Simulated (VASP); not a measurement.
# InRh (R-3m) in VASP: notebook, part 3 of 3

VASP 6.6.1.

## 5. Single point, PBEsol

INCAR reads:

```
SYSTEM = InRh
  PREC = Accurate
  ENCUT = 520
  EDIFF = 1E-6
  ISMEAR = 0
  SIGMA = 0.15
  LREAL = .False.
  LASPH = .True.
  NELM = 100
  ALGO = Fast
  ISIF = 2
  LWAVE = .False.
  LCHARG = .False.
  GGA = PS
  NBANDS = 21
```

KPOINTS reads:

```
Automatic mesh
0
Gamma
  16 16 16
  0 0 0
```

POSCAR reads:

```
InRh
1.0
    3.2080545582      0.2005034099      0.2005034099
    0.2005034099      3.2080545582      0.2005034099
    0.2005034099      0.2005034099      3.2080545582
In Rh
1 1
Direct
    0.5000000000      0.5000000000      0.5000000000
    0.0000000000      0.0000000000      0.0000000000
```

Potentials or basis: VASP PAW PBE potentials, release 64 (In_d, Rh_pv).

The run is started by

```console
$ cat potpaw_PBE.64/In_d/POTCAR potpaw_PBE.64/Rh_pv/POTCAR > POTCAR
$ mpirun -np 1 vasp_std > vasp.out
```

OUTCAR:

```text
SYSTEM = InRh
   PREC = Accurate
   ENCUT = 520
   EDIFF = 1E-6
   ISMEAR = 0
   LREAL = .False.
   LASPH = .True.
   NELM = 100
   ISIF = 2
   GGA = PS

 ion  position               nearest neighbor table
   1  0.500  0.500  0.500-   2 2.67   2 2.67   2 2.67   2 2.67   2 2.67   2 2.67   2 3.13   2 3.13

   2  0.000  0.000  0.000-   1 2.67   1 2.67   1 2.67   1 2.67   1 2.67   1 2.67   1 3.13   1 3.13

  LATTYP: Found a trigonal (rhomboedric) cell.
 ALAT       =     3.2205616409
 COS(alpha) =     0.1279069768

  Lattice vectors:

 A1 = (   3.2080545582,   0.2005034099,   0.2005034099)
 A2 = (   0.2005034099,   3.2080545582,   0.2005034099)
 A3 = (   0.2005034099,   0.2005034099,   3.2080545582)

Analysis of symmetry for initial positions (statically):
=====================================================================
 Subroutine PRICEL returns:
 Original cell was already a primitive cell.

 Routine SETGRP: Setting up the symmetry group for a
 trigonal (rhombohedral) supercell.

 Subroutine GETGRP returns: Found 12 space group operations
 (whereof 12 operations were pure point group operations)
 out of a pool of 12 trial point group operations.

The static configuration has the point symmetry D_3d.

Analysis of symmetry for dynamics (positions and initial velocities):
=====================================================================
 Subroutine PRICEL returns:
 Original cell was already a primitive cell.

 Routine SETGRP: Setting up the symmetry group for a
 trigonal (rhombohedral) supercell.

 Subroutine GETGRP returns: Found 12 space group operations
 (whereof 12 operations were pure point group operations)
 out of a pool of 12 trial point group operations.

The dynamic configuration has the point symmetry D_3d.

 Subroutine INISYM returns: Found 12 space group operations
 (whereof 12 operations are pure point group operations),
 and found     1 'primitive' translations

----------------------------------------------------------------------------------------

                                     Primitive cell

  volume of cell :      32.6453

  direct lattice vectors                    reciprocal lattice vectors
     3.208054558  0.200503410  0.200503410     0.314024400 -0.018472024 -0.018472024
     0.200503410  3.208054558  0.200503410    -0.018472024  0.314024400 -0.018472024
     0.200503410  0.200503410  3.208054558    -0.018472024 -0.018472024  0.314024400

  length of vectors
     3.220561641  3.220561641  3.220561641     0.315109116  0.315109116  0.315109116

  position of ions in fractional coordinates (direct lattice)
     0.500000000  0.500000000  0.500000000
     0.000000000  0.000000000  0.000000000

  ion indices of the primitive-cell ions
   primitive index   ion index
                 1           1
                 2           2

----------------------------------------------------------------------------------------

 KPOINTS: Automatic mesh

Automatic generation of k-mesh.
 Grid dimensions read from file:
 generate k-points for:   16   16   16

 Generating k-lattice:

  Cartesian coordinates                     Fractional coordinates (reciprocal lattice)
     0.019626525 -0.001154501 -0.001154501     0.062500000 -0.000000000 -0.000000000
    -0.001154501  0.019626525 -0.001154501    -0.000000000  0.062500000 -0.000000000
    -0.001154501 -0.001154501  0.019626525     0.000000000  0.000000000  0.062500000

  Length of vectors
     0.019694320  0.019694320  0.019694320

  Shift w.r.t. Gamma in fractional coordinates (k-lattice)
     0.000000000  0.000000000  0.000000000

 Subroutine IBZKPT returns following result:
 ===========================================

 Found    417 irreducible k-points:

 Following reciprocal coordinates:
            Coordinates               Weight
  0.000000  0.000000  0.000000      1.000000
  0.062500 -0.000000 -0.000000      6.000000
  0.125000 -0.000000 -0.000000      6.000000
  0.187500 -0.000000 -0.000000      6.000000
  0.250000 -0.000000 -0.000000      6.000000
  0.312500  0.000000  0.000000      6.000000
[... 16 lines left out ...]
 -0.125000  0.062500  0.000000     12.000000
 -0.062500  0.062500  0.000000      6.000000
 [... further k-points ...]
   k-points           NKPTS =    417   k-points in BZ     NKDIM =    417   number of bands    NBANDS=     21
   number of dos      NEDOS =    301   number of ions     NIONS =      2
   total plane-waves  NPLWV =  13824
   dimension x,y,z NGX =    24 NGY =   24 NGZ =   24
   dimension x,y,z NGXF=    48 NGYF=   48 NGZF=   48
   ions per type =               1   1
   NGX,Y,Z   is equivalent  to a cutoff of  12.39, 12.39, 12.39 a.u.
   NGXF,Y,Z  is equivalent  to a cutoff of  24.78, 24.78, 24.78 a.u.
 SYSTEM =  InRh
   PREC   = accura    normal or accurate (medium, high low for compatibility)
   ISTART =      0    job   : 0-new  1-cont  2-samecut
   ICHARG =      2    charge: 1-file 2-atom 10-const
   ISPIN  =      1    spin polarized calculation?
   LNONCOLLINEAR =      F non collinear calculations
   LSORBIT =      F    spin-orbit coupling
   LASPH  =      T    aspherical Exc in radial PAW
   ENCUT  =  520.0 eV  38.22 Ry    6.18 a.u.   5.99  5.99  5.99*2*pi/ulx,y,z
   NELM   =    100;   NELMIN=  2; NELMDL= -5     # of ELM steps
   EDIFF  = 0.1E-05   stopping-criterion for ELM
   LREAL  =      F    real-space projection
   EDIFFG = 0.1E-04   stopping-criterion for IOM
   NSW    =      0    number of steps for IOM
   IBRION =     -1    ionic relax: 0-MD 1-quasi-New 2-CG
   NFREE  =      0    steps in history (QN), initial steepest desc. (CG)
   ISIF   =      2    stress and relaxation
   ISYM   =      2    0-nonsym 1-usesym 2-fastsym
   POTIM  = 0.5000    time-step for ionic-motion
   TEBEG  =    0.0;   TEEND  =   0.0 temperature during run
   PSTRESS=    0.0 pullay stress
   NELECT =      28.0000    total number of electrons
   NUPDOWN=      -1.0000    fix difference up-down
   EMIN   =  10.00;   EMAX   =-10.00  energy-range for DOS
   EFERMI =   0.00;   METHOD = LEGACY
   ISMEAR =     0;   SIGMA  =   0.15  broadening in eV -4-tet -1-fermi 0-gaus
   EFERMI_NEDOS =   21; number of points for ismear=-14 and -15
   IALGO  =     68    algorithm
   IMIX   =      4    mixing-type and parameters
     AMIX     =   0.40;   BMIX     =  1.00
     AMIX_MAG =   1.60;   BMIX_MAG =  1.00
  volume/ion in A,a.u.               =      16.32       110.15
  Fermi-wavevector in a.u.,A,eV,Ry     =   1.555443  2.939361 32.917971  2.419403
  Thomas-Fermi vector in A             =   2.659383
   LORBIT       =      0    0 simple, 1 ext, 2 COOP (PROOUT), +10 PAW based schemes
   GGA     = PS    functional components
   LHFCALC =     F    Hartree Fock is set to
   AEXX    =    0.0000 exact exchange contribution
   IVDW    =     0    specifies the selected vdW correction
   LEPSILON=     F    determine dielectric tensor
   LRPA    =     F    only Hartree local field effects (RPA)
 non-spin polarized calculation
 RMM-DIIS sequential band-by-band and
 Gauss-broadening in eV      SIGMA  =   0.15
  energy-cutoff  :      520.00
  volume of cell :       32.65
 maximum number of plane-waves:       896
   NGX = 11   NGY = 11   NGZ = 11

 number of electron      28.0000004 magnetization

 Free energy of the ion-electron system (eV)
  ---------------------------------------------------
  ext. energy  EPLUGINS =         0.00000000
  ---------------------------------------------------
  free energy    TOTEN  =       -11.73476364 eV

  energy without entropy =      -11.72220851  energy(sigma->0) =      -11.72848607

 E-fermi :  11.3483     XC(G=0): -12.9435

 val. band max:       11.3436566761   @ k =   0.5000   0.2500   0.0000
 cond. band min:      11.3595993823   @ k =   0.5000   0.5000   0.1250
 fundamental gap:      0.0159427062
 Fermi energy:        11.3482623607

 k-point     1 :       0.0000    0.0000    0.0000
  band No.  band energies     occupation
      1     -34.7376      2.00000
      2     -34.7376      2.00000
      3     -34.6116      2.00000
      4      -3.4449      2.00000
      5      -3.4449      2.00000
      6      -3.0567      2.00000
[... 13 lines left out ...]
     20      23.4378      0.00000
     21      26.1537      0.00000
[... 529 lines left out ...]
 k-point    24 :      -0.0625    0.0625    0.0000
  band No.  band energies     occupation
      1     -34.7399      2.00000
      2     -34.7381      2.00000
      3     -34.6134      2.00000
      4      -3.4303      2.00000
      5      -3.4199      2.00000
      6      -3.0590      2.00000
[... 13 lines left out ...]
     20      23.8196      0.00000
     21      26.3301      0.00000

 [... further k-points ...]

------------------------ aborting loop because EDIFF is reached ----------------------------------------

  FORCE on cell =-STRESS in cart. coord.  units (eV):
  Direction    XX          YY          ZZ          XY          YZ          ZX
  --------------------------------------------------------------------------------------
  -------------------------------------------------------------------------------------
  Total        0.9651839      0.9651839      0.9651839     -1.0499264     -1.0499264     -1.0499264
  in kB       47.3696682     47.3696682     47.3696682    -51.5286915    -51.5286915    -51.5286915
  external PRESSURE =      47.3696682 kB  Pullay stress =       0.0000000 kB

 VOLUME and BASIS-vectors are now :
 -----------------------------------------------------------------------------
  energy-cutoff  :      520.00
  volume of cell :       32.65
      direct lattice vectors                 reciprocal lattice vectors
     3.208054558  0.200503410  0.200503410     0.314024400 -0.018472024 -0.018472024
     0.200503410  3.208054558  0.200503410    -0.018472024  0.314024400 -0.018472024
     0.200503410  0.200503410  3.208054558    -0.018472024 -0.018472024  0.314024400

 POSITION                                       TOTAL-FORCE (eV/Angst)
 -----------------------------------------------------------------------------------
      1.80453      1.80453      1.80453        -0.000000      0.000000      0.000000
      0.00000      0.00000      0.00000         0.000000     -0.000000      0.000000
 -----------------------------------------------------------------------------------
    total drift:                               -0.000000      0.000000     -0.000000

  FREE ENERGIE OF THE ION-ELECTRON SYSTEM (eV)
  ---------------------------------------------------
  free  energy   TOTEN  =       -11.7347636390 eV

  energy  without entropy=      -11.7222085104  energy(sigma->0) =      -11.72848607
```

It took 72 s on 1 thread of Intel Xeon 6975P-C (Granite Rapids), shared host; peak memory 0.37 GiB.

What came out:

* Free energy: -11.7348 eV
* Pressure: 4.7 GPa
* Band gap on the k mesh: zero (bands 14 and 15 overlap by 1.82 eV)

Stress tensor (GPa, compression positive):
```
 4.74 -5.15 -5.15
-5.15  4.74 -5.15
-5.15 -5.15  4.74
```

Caveat: the cell stands under pressure; the PAW data sets were made with another functional, which shifts forces and pressure a little; spin-orbit coupling is left out, which moves the levels of the heavy elements.

## 6. Summary

```tsv
cell	further INCAR settings	gap on the mesh (eV)	pressure (GPa)
a = 3.487 Å, angles 109.5°, 2 atoms	ALGO = Fast; EDIFF = 1e-07; NBANDS = 21	none	205.6
a = 3.273 Å, angles 101.4°, 2 atoms	ALGO = Fast; EDIFF = 1e-06; NBANDS = 21	none	42.3
a = 3.361 Å, angles 105.7°, 2 atoms	ALGO = Fast; EDIFF = 1e-06; NBANDS = 21	none	111.8
a = 3.221 Å, angles 82.7°, 2 atoms	ALGO = Fast; EDIFF = 1e-06; NBANDS = 21	none	4.7
```

Alike in all rows: task single point; level PBEsol; potentials or basis VASP PAW PBE potentials, release 64 (In_d, Rh_pv); no spin polarisation; k mesh 16 × 16 × 16; cutoff (eV) 520; smearing gaussian 0.15 eV.

Caveats: the cell stands under pressure; the PAW data sets were made with another functional, which shifts forces and pressure a little; spin-orbit coupling is left out, which moves the levels of the heavy elements; atoms lie so close that the PAW spheres overlap strongly, which falsifies energies and pressures (at least some runs).

Absolute energies hang on the potentials; compare differences alone.
